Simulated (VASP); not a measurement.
# KBr: band edges, masses and strain, part 2 of 2

The runs below take KBr at its given cell and follow the band edges through several levels. The start is a computed cell from the Materials Project.

VASP 6.6.1, plane waves and PAW; the level of theory is named at each step.

So far, least gap on mesh and path (eV): step 3 (bands on a dense mesh, LDA) 3.48; step 5 (bands with spin-orbit coupling, LDA, spin-orbit coupling) 3.46; step 8 (bands on the mesh of the strain series, LDA) 3.48.

## 10. Bands of the strained cell, strain hydrostatic -0.5 %

The gap is read at the strained, relaxed geometry.

The input, INCAR:

```
SYSTEM = KBr
PREC = Accurate
ENCUT = 400
EDIFF = 1E-06
NELM = 100
ISMEAR = 0
SIGMA = 0.02
LREAL = .FALSE.
ALGO = Normal
GGA = CA
NBANDS = 20
LORBIT = 11
LWAVE = .FALSE.
LCHARG = .FALSE.
KPAR = 4
ISIF = 2
```

The input, POSCAR:

```
KBr
1.0
    4.0232815050      0.0000000000      0.0000000000
    0.0000000000      4.0232815050      0.0000000000
    0.0000000000      0.0000000000      4.0232815050
K Br
1 1
Direct
    0.0000000000      0.0000000000      0.0000000000
    0.5000000000      0.5000000000      0.5000000000
```

The input, KPOINTS:

```
Automatic mesh
0
Gamma
8 8 8
0 0 0
```

The input, KPOINTS_OPT:

```
Line mode
16
Line-mode
Reciprocal
  0.00000000   0.00000000   0.00000000 GAMMA
  0.00000000   0.50000000   0.00000000 X

  0.00000000   0.50000000   0.00000000 X
  0.50000000   0.50000000   0.00000000 M

  0.50000000   0.50000000   0.00000000 M
  0.00000000   0.00000000   0.00000000 GAMMA

  0.00000000   0.00000000   0.00000000 GAMMA
  0.50000000   0.50000000   0.50000000 R

  0.50000000   0.50000000   0.50000000 R
  0.00000000   0.50000000   0.00000000 X

  0.50000000   0.50000000   0.00000000 M
  0.50000000   0.50000000   0.50000000 R
```

PAW data sets: K_sv and Br (LDA family, release 64).

On the command line:

```bash
mpirun -np 4 vasp_std
```

Elapsed: 14 s, on 4 MPI ranks of Intel Xeon 6975P-C (Granite Rapids), shared host; peak memory 0.64 GiB; 54 s of CPU time.

Numbers from this step:

```yaml
scf_cycles: 11
bands: 20
fermi_energy: -0.711 eV
pressure: -2.493 GPa
least_gap_on_mesh_and_path: 3.525 eV
least_direct_gap_on_mesh_and_path: 3.799 eV
```

The electronic bands at the labelled points (eV, zero at the valence-band top; v1 is the highest filled band, c1 the lowest empty one):

| point | v3 | v2 | v1 | c1 | c2 | c3 | c4 |
| --- | --- | --- | --- | --- | --- | --- | --- |
| Γ | -0.27 | -0.27 | -0.27 | 3.53 | 5.56 | 5.56 | 9.54 |
| 0.47 of the way | -1.24 | -0.26 | -0.26 | 4.64 | 5.97 | 6.59 | 9.41 |
| X | -2.07 | -0.25 | -0.25 | 6.21 | 6.89 | 7.44 | 8.71 |
| 0.53 of the way | -1.75 | -0.98 | -0.12 | 5.77 | 6.40 | 8.17 | 8.43 |
| M | -1.45 | -1.45 | 0.00 | 4.91 | 6.25 | 7.86 | 7.86 |
| 0.53 of the way | -1.23 | -0.90 | -0.21 | 5.36 | 6.31 | 7.22 | 8.66 |
| Γ | -0.27 | -0.27 | -0.27 | 3.53 | 5.56 | 5.56 | 9.54 |
| 0.53 of the way | -1.14 | -1.01 | -1.01 | 6.56 | 7.18 | 7.18 | 7.66 |
| R | -1.50 | -1.50 | -1.50 | 7.14 | 7.14 | 7.14 | 9.26 |
| 0.53 of the way | -1.66 | -0.88 | -0.76 | 6.35 | 6.87 | 7.28 | 8.28 |
| X | -2.07 | -0.25 | -0.25 | 6.21 | 6.89 | 7.44 | 8.71 |
| jump to M | -1.45 | -1.45 | 0.00 | 4.91 | 6.25 | 7.86 | 7.86 |
| 0.47 of the way | -1.47 | -1.47 | -0.77 | 5.68 | 7.48 | 7.48 | 7.66 |
| R | -1.50 | -1.50 | -1.50 | 7.14 | 7.14 | 7.14 | 9.26 |

Of the projections kept (K, Br), the largest for each band there; the rest of the weight can lie on other orbitals:

| point | v3 | v2 | v1 | c1 | c2 | c3 | c4 |
| --- | --- | --- | --- | --- | --- | --- | --- |
| Γ | Br 0.99 | Br 0.99 | Br 0.99 | Br 0.53 | K 0.84 | K 0.84 | K 0.94 |
| X | Br 0.96 | Br 0.99 | Br 0.99 | K 0.51 | K 1.00 | Br 0.57 | Br 1.00 |
| M | Br 0.95 | Br 0.95 | Br 1.00 | K 0.81 | K 0.72 | K 0.88 | K 0.88 |
| Γ | Br 0.98 | Br 0.99 | Br 0.99 | Br 0.53 | K 0.84 | K 0.84 | K 0.94 |
| R | Br 0.98 | Br 0.98 | Br 0.98 | K 0.65 | K 0.65 | K 0.65 | K 0.73 |
| X | Br 0.96 | Br 0.99 | Br 0.99 | K 0.51 | K 1.00 | Br 0.57 | Br 1.00 |

On this path the gap is indirect, 3.53 eV, with the valence top at M and the conduction bottom at Γ. The least direct gap is 3.80 eV.

## 11. Strained cell, atoms relaxed, strain hydrostatic 0.5 %

Edit INCAR of step 10 so:

```diff
@@ -10,3 +10,3 @@
 GGA = CA
-NBANDS = 20
+NBANDS = 14
 LORBIT = 11
@@ -15,2 +15,5 @@
 KPAR = 4
+IBRION = 2
+NSW = 30
 ISIF = 2
+EDIFFG = -0.003
```

The input, POSCAR:

```
KBr
1.0
    4.0637164950      0.0000000000      0.0000000000
    0.0000000000      4.0637164950      0.0000000000
    0.0000000000      0.0000000000      4.0637164950
K Br
1 1
Direct
    0.0000000000      0.0000000000      0.0000000000
    0.5000000000      0.5000000000      0.5000000000
```

KPOINTS is that of step 10.

On the command line:

```bash
mpirun -np 4 vasp_std
```

It took 5.4 s on 4 MPI ranks; peak memory 0.57 GiB.

The forces vanish from the start, and no atom moves.

## 12. Bands of the strained cell, strain hydrostatic 0.5 %

Edit INCAR of step 11 so:

```diff
@@ -10,3 +10,3 @@
 GGA = CA
-NBANDS = 14
+NBANDS = 20
 LORBIT = 11
@@ -15,5 +15,2 @@
 KPAR = 4
-IBRION = 2
-NSW = 30
 ISIF = 2
-EDIFFG = -0.003
```

POSCAR is that of step 11.

KPOINTS is that of step 11.

KPOINTS_OPT is that of step 10.

On the command line:

```bash
mpirun -np 4 vasp_std
```

Wall time 16 s (4 MPI ranks); peak memory 0.65 GiB.

The run ends at a pressure of -2.79 GPa.

## 13. Strained cell, atoms relaxed, strain along x -0.5 %

Edit INCAR of step 12 so:

```diff
@@ -10,3 +10,3 @@
 GGA = CA
-NBANDS = 20
+NBANDS = 14
 LORBIT = 11
@@ -15,2 +15,5 @@
 KPAR = 4
+IBRION = 2
+NSW = 30
 ISIF = 2
+EDIFFG = -0.003
```

The input, POSCAR:

```
KBr
1.0
    4.0232815050      0.0000000000      0.0000000000
    0.0000000000      4.0434990000      0.0000000000
    0.0000000000      0.0000000000      4.0434990000
K Br
1 1
Direct
    0.0000000000      0.0000000000      0.0000000000
    0.5000000000      0.5000000000      0.5000000000
```

KPOINTS is that of step 12.

On the command line:

```bash
mpirun -np 4 vasp_std
```

Run time: 10 s. Hardware: 4 MPI ranks; peak memory 0.66 GiB; 37 s of CPU time.

The run keeps the 16 symmetry operations of its start, so it cannot find a distortion of lower symmetry.

The forces vanish from the start, and no atom moves.

## 14. Bands of the strained cell, strain along x -0.5 %

Edit INCAR of step 13 so:

```diff
@@ -10,3 +10,3 @@
 GGA = CA
-NBANDS = 14
+NBANDS = 20
 LORBIT = 11
@@ -15,5 +15,2 @@
 KPAR = 4
-IBRION = 2
-NSW = 30
 ISIF = 2
-EDIFFG = -0.003
```

POSCAR is that of step 13.

KPOINTS is that of step 13.

The input, KPOINTS_OPT:

```
Line mode
16
Line-mode
Reciprocal
  0.00000000   0.00000000   0.00000000 GAMMA
  0.00000000   0.00000000   0.50000000 X

  0.00000000   0.00000000   0.50000000 X
  0.00000000   0.50000000   0.50000000 M

  0.00000000   0.50000000   0.50000000 M
  0.00000000   0.00000000   0.00000000 GAMMA

  0.00000000   0.00000000   0.00000000 GAMMA
  0.50000000   0.00000000   0.00000000 Z

  0.50000000   0.00000000   0.00000000 Z
  0.50000000   0.00000000   0.50000000 R

  0.50000000   0.00000000   0.50000000 R
  0.50000000   0.50000000   0.50000000 A

  0.50000000   0.50000000   0.50000000 A
  0.50000000   0.00000000   0.00000000 Z

  0.00000000   0.00000000   0.50000000 X
  0.50000000   0.00000000   0.50000000 R

  0.00000000   0.50000000   0.50000000 M
  0.50000000   0.50000000   0.50000000 A
```

On the command line:

```bash
mpirun -np 4 vasp_std
```

It took 26 s on 4 MPI ranks; peak memory 0.87 GiB; 100 s of CPU time.

The electronic bands at the labelled points (eV, zero at the valence-band top; v1 is the highest filled band, c1 the lowest empty one):

| point | v3 | v2 | v1 | c1 | c2 | c3 | c4 |
| --- | --- | --- | --- | --- | --- | --- | --- |
| Γ | -0.30 | -0.30 | -0.27 | 3.48 | 5.55 | 5.57 | 9.48 |
| 0.47 of the way | -1.24 | -0.29 | -0.26 | 4.58 | 5.97 | 6.55 | 9.36 |
| X | -2.05 | -0.28 | -0.24 | 6.15 | 6.87 | 7.36 | 8.70 |
| 0.47 of the way | -1.80 | -0.87 | -0.14 | 5.95 | 6.39 | 7.90 | 8.59 |
| M | -1.45 | -1.45 | 0.00 | 4.88 | 6.25 | 7.87 | 7.87 |
| 0.47 of the way | -1.33 | -1.02 | -0.18 | 5.55 | 6.29 | 7.58 | 8.49 |
| Γ | -0.30 | -0.30 | -0.27 | 3.48 | 5.55 | 5.57 | 9.48 |
| 0.47 of the way | -1.23 | -0.28 | -0.28 | 4.58 | 5.96 | 6.59 | 9.37 |
| Z | -2.06 | -0.27 | -0.27 | 6.15 | 6.89 | 7.38 | 8.69 |
| 0.47 of the way | -1.80 | -0.86 | -0.16 | 5.97 | 6.37 | 7.90 | 8.56 |
| R | -1.46 | -1.44 | -0.02 | 4.89 | 6.21 | 7.82 | 7.83 |
| 0.47 of the way | -1.47 | -1.46 | -0.78 | 5.66 | 7.44 | 7.45 | 7.60 |
| A | -1.50 | -1.49 | -1.49 | 7.10 | 7.10 | 7.11 | 9.19 |
| 0.47 of the way | -1.60 | -1.01 | -0.89 | 6.25 | 6.87 | 7.39 | 8.15 |
| Z | -2.06 | -0.27 | -0.27 | 6.15 | 6.89 | 7.38 | 8.69 |
| jump to X | -2.05 | -0.28 | -0.24 | 6.15 | 6.87 | 7.36 | 8.70 |
| 0.53 of the way | -1.73 | -0.98 | -0.14 | 5.76 | 6.36 | 8.11 | 8.38 |
| R | -1.46 | -1.44 | -0.02 | 4.89 | 6.21 | 7.82 | 7.83 |
| jump to M | -1.45 | -1.45 | 0.00 | 4.88 | 6.25 | 7.87 | 7.87 |
| 0.53 of the way | -1.47 | -1.47 | -0.92 | 5.87 | 7.39 | 7.39 | 7.96 |
| A | -1.50 | -1.49 | -1.49 | 7.10 | 7.10 | 7.11 | 9.19 |

Of the projections kept (K, Br), the largest for each band there; the rest of the weight can lie on other orbitals:

| point | v3 | v2 | v1 | c1 | c2 | c3 | c4 |
| --- | --- | --- | --- | --- | --- | --- | --- |
| Γ | Br 0.99 | Br 0.99 | Br 0.99 | Br 0.53 | K 0.84 | K 0.85 | K 0.94 |
| X | Br 0.96 | Br 0.99 | Br 0.99 | K 0.51 | K 1.00 | Br 0.58 | Br 1.00 |
| M | Br 0.95 | Br 0.95 | Br 1.00 | K 0.81 | K 0.72 | K 0.88 | K 0.88 |
| Γ | Br 0.99 | Br 0.99 | Br 0.99 | Br 0.53 | K 0.84 | K 0.85 | K 0.94 |
| Z | Br 0.96 | Br 0.99 | Br 0.99 | K 0.52 | K 1.00 | Br 0.58 | Br 1.00 |
| R | Br 0.95 | Br 0.95 | Br 1.00 | K 0.81 | K 0.73 | K 0.88 | K 0.88 |

On this path the gap is indirect, 3.48 eV, with the valence top at M and the conduction bottom at Γ. The least direct gap is 3.75 eV.

## 15. Strained cell, atoms relaxed, strain along x 0.5 %

Edit INCAR of step 14 so:

```diff
@@ -10,3 +10,3 @@
 GGA = CA
-NBANDS = 20
+NBANDS = 14
 LORBIT = 11
@@ -15,2 +15,5 @@
 KPAR = 4
+IBRION = 2
+NSW = 30
 ISIF = 2
+EDIFFG = -0.003
```

Edit POSCAR of step 14 so:

```diff
@@ -2,3 +2,3 @@
 1.0
-    4.0232815050      0.0000000000      0.0000000000
+    4.0637164950      0.0000000000      0.0000000000
     0.0000000000      4.0434990000      0.0000000000
```

KPOINTS is that of step 14.

On the command line:

```bash
mpirun -np 4 vasp_std
```

Wall time 9.4 s (4 MPI ranks); peak memory 0.64 GiB.

The forces vanish from the start, and no atom moves.

## 16. Bands of the strained cell, strain along x 0.5 %

Edit INCAR of step 15 so:

```diff
@@ -10,3 +10,3 @@
 GGA = CA
-NBANDS = 14
+NBANDS = 20
 LORBIT = 11
@@ -15,5 +15,2 @@
 KPAR = 4
-IBRION = 2
-NSW = 30
 ISIF = 2
-EDIFFG = -0.003
```

POSCAR is that of step 15.

KPOINTS is that of step 15.

KPOINTS_OPT is that of step 14.

On the command line:

```bash
mpirun -np 4 vasp_std
```

Wall time 25 s (4 MPI ranks); peak memory 0.83 GiB.

The run ends at a pressure of -2.70 GPa.

## 17. Deformation of the gap

This step: gap under strain, LDA; plane waves and PAW (VASP 6.6.1).

The slopes are differences of the gaps above.

No new run; the numbers come from the runs before.

Linear strain along the axis, or along all three; slopes differ where strain splits an edge or moves it to another point. Gap under strain:

| strain | gap at -0.5 % (eV) | gap unstrained (eV) | gap at +0.5 % (eV) | slope under compression (eV per unit strain) | slope under tension (eV per unit strain) |
| --- | --- | --- | --- | --- | --- |
| hydrostatic | 3.525 | 3.481 | 3.438 | -8.82 | -8.5 |
| along x | 3.48 | 3.481 | 3.459 | 0.26 | -4.42 |

## 18. Orbitals for bands with HSE06

This step: PBE; plane waves and PAW (K_sv, Br) (VASP 6.6.1).

The hybrid starts from PBE orbitals, which saves many expensive cycles.

The input, INCAR:

```
SYSTEM = KBr
PREC = Accurate
ENCUT = 400
EDIFF = 1E-05
NELM = 100
ISMEAR = 0
SIGMA = 0.02
LREAL = .FALSE.
ALGO = Normal
GGA = PE
NBANDS = 14
LORBIT = 11
LWAVE = .TRUE.
LCHARG = .FALSE.
KPAR = 4
```

Edit POSCAR of step 16 so:

```diff
@@ -2,3 +2,3 @@
 1.0
-    4.0637164950      0.0000000000      0.0000000000
+    4.0434990000      0.0000000000      0.0000000000
     0.0000000000      4.0434990000      0.0000000000
```

The input, KPOINTS:

```
Automatic mesh
0
Gamma
4 4 4
0 0 0
```

On the command line:

```bash
mpirun -np 4 vasp_std
```

It took 3.2 s on 4 MPI ranks; peak memory 0.57 GiB; 9.5 s of CPU time.

The PAW data sets were made with LDA, a small mismatch for this functional.

A gap read on the k-mesh alone can miss the band edges.

This step gave:

- bands: 14
- irreducible k-points: 10
- symmetry operations: 48
- free energy (TOTEN): -6.053 eV
- Fermi energy: -0.5309 eV
- pressure: -0.03312 GPa
- gap on the k-mesh: 3.862 eV
- least direct gap on the k-mesh: 4.122 eV

At this level the gap is 3.86 eV on the k-mesh of the self-consistent run, which can miss the band edges.

## 19. Bands with HSE06

This step: HSE06; plane waves and PAW (K_sv, Br) (VASP 6.6.1).

A quarter of screened exact exchange corrects much of the semilocal gap error; its cost forces a coarser mesh.

The input, INCAR:

```
SYSTEM = KBr
PREC = Accurate
ENCUT = 400
EDIFF = 1E-06
NELM = 100
ISMEAR = 0
SIGMA = 0.02
LREAL = .FALSE.
ALGO = Normal
LHFCALC = .TRUE.
AEXX = 0.25
GGA = PE
HFSCREEN = 0.2
LASPH = .TRUE.
NBANDS = 14
PRECFOCK = Fast
LORBIT = 11
LWAVE = .FALSE.
LCHARG = .FALSE.
KPAR = 4
ISIF = 2
```

POSCAR is that of step 18.

KPOINTS is that of step 18.

The input, KPOINTS_OPT:

```
Line mode
8
Line-mode
Reciprocal
  0.00000000   0.00000000   0.00000000 GAMMA
  0.00000000   0.50000000   0.00000000 X

  0.00000000   0.50000000   0.00000000 X
  0.50000000   0.50000000   0.00000000 M

  0.50000000   0.50000000   0.00000000 M
  0.00000000   0.00000000   0.00000000 GAMMA

  0.00000000   0.00000000   0.00000000 GAMMA
  0.50000000   0.50000000   0.50000000 R

  0.50000000   0.50000000   0.50000000 R
  0.00000000   0.50000000   0.00000000 X

  0.50000000   0.50000000   0.00000000 M
  0.50000000   0.50000000   0.50000000 R
```

The run starts from files that an earlier step left in the folder.

On the command line:

```bash
mpirun -np 4 vasp_std
```

The job ended after 2.4 min (4 MPI ranks; peak memory 1.1 GiB; 9.5 min of CPU time).

The k-mesh is coarse for exact exchange; levels may shift by about 0.1 eV on a finer one.

This step gave:

```
SCF cycles                        : 9
free energy (TOTEN)               : -7.047 eV
Fermi energy                      : -1.283 eV
pressure                          : -0.3549 GPa
least gap on mesh and path        : 5.043 eV
least direct gap on mesh and path : 5.323 eV
```

Electronic bands along the path, in eV, zero at the valence-band top; v1 is the highest filled band, c1 the lowest empty one:

| point | v3 | v2 | v1 | c1 | c2 | c3 | c4 |
| --- | --- | --- | --- | --- | --- | --- | --- |
| Γ | -0.28 | -0.28 | -0.28 | 5.04 | 7.14 | 7.14 | 11.35 |
| 0.43 of the way | -1.09 | -0.26 | -0.26 | 5.99 | 7.51 | 8.04 | 11.21 |
| X | -2.05 | -0.24 | -0.24 | 7.71 | 8.63 | 9.03 | 10.16 |
| 0.43 of the way | -1.84 | -0.79 | -0.15 | 7.71 | 7.98 | 9.49 | 10.41 |
| M | -1.49 | -1.49 | 0.00 | 6.44 | 7.85 | 9.54 | 9.54 |
| 0.43 of the way | -1.35 | -1.09 | -0.16 | 7.22 | 7.89 | 9.49 | 10.11 |
| Γ | -0.28 | -0.28 | -0.28 | 5.04 | 7.14 | 7.14 | 11.35 |
| 0.43 of the way | -1.02 | -0.82 | -0.82 | 7.42 | 8.60 | 8.60 | 10.09 |
| R | -1.51 | -1.51 | -1.51 | 8.61 | 8.61 | 8.61 | 11.04 |
| 0.57 of the way | -1.71 | -0.79 | -0.69 | 7.97 | 8.48 | 8.78 | 9.96 |
| X | -2.05 | -0.24 | -0.24 | 7.71 | 8.63 | 9.03 | 10.16 |
| jump to M | -1.49 | -1.49 | 0.00 | 6.44 | 7.85 | 9.54 | 9.54 |
| 0.57 of the way | -1.50 | -1.50 | -1.00 | 7.55 | 8.91 | 8.91 | 9.83 |
| R | -1.51 | -1.51 | -1.51 | 8.61 | 8.61 | 8.61 | 11.04 |

Of the projections kept (K, Br), the largest for each band there; the rest of the weight can lie on other orbitals:

| point | v3 | v2 | v1 | c1 | c2 | c3 | c4 |
| --- | --- | --- | --- | --- | --- | --- | --- |
| Γ | Br 0.99 | Br 0.99 | Br 0.99 | Br 0.55 | K 0.82 | K 0.82 | K 0.93 |
| X | Br 0.97 | Br 0.99 | Br 0.99 | Br 0.53 | K 1.00 | Br 0.57 | Br 1.00 |
| M | Br 0.96 | Br 0.96 | Br 1.00 | K 0.78 | K 0.70 | K 0.86 | K 0.86 |
| Γ | Br 0.99 | Br 0.99 | Br 0.99 | Br 0.55 | K 0.82 | K 0.82 | K 0.93 |
| R | Br 0.98 | Br 0.98 | Br 0.98 | K 0.61 | K 0.61 | K 0.61 | K 0.74 |
| X | Br 0.97 | Br 0.99 | Br 0.99 | Br 0.53 | K 1.00 | Br 0.57 | Br 1.00 |

At this level the gap is 5.04 eV.

## 20. Results

```json
{
  "gap, LDA": "3.48 eV",
  "gap with spin-orbit coupling": "3.46 eV",
  "gap, HSE06 without spin-orbit coupling": "5.04 eV",
  "electron masses, over edge bands and x, y, z, with spin-orbit coupling": "0.32 to 0.32 electron masses",
  "hole masses, over edge bands and x, y, z, with spin-orbit coupling": "0.48 to 3.5 electron masses",
  "mean electronic dielectric constant": "2.90"
}
```

In words: In this Pm-3m structure, which need not be the stable phase, the LDA gap is 3.48 eV and indirect; the smallest direct gap is 3.75 eV. Spin-orbit coupling changes the gap by -0.02 eV. HSE06, on a coarser mesh, gives 5.04 eV, 1.56 eV more. The two step lengths give masses within 33 % of each other, so some bands are far from parabolic or cross near the edge, and a single mass describes them poorly. Stretching all axes by 0.5 % moves the gap by -42 meV. Where a small direct gap sets a mass, a semilocal functional that makes the gap too small makes the mass too light; phonons, excitons and temperature are left out.

[Lines on the potential files, build, host, timing and source positions are cut from VASP's logs without a mark.]

[Logs are printed without paths, hosts, clocks, repeated set-up lines and the standing remarks that a program may print on its own settings, such as how far it seeks lower states.]

[Hosts, paths, dates, database ids (printed as entryN), source tags and the programs' standing remarks are cut or masked in the printed files.]

[In band tables of VASP the shares of atoms and orbitals are scaled to a sum of 1 inside the atoms' spheres.]
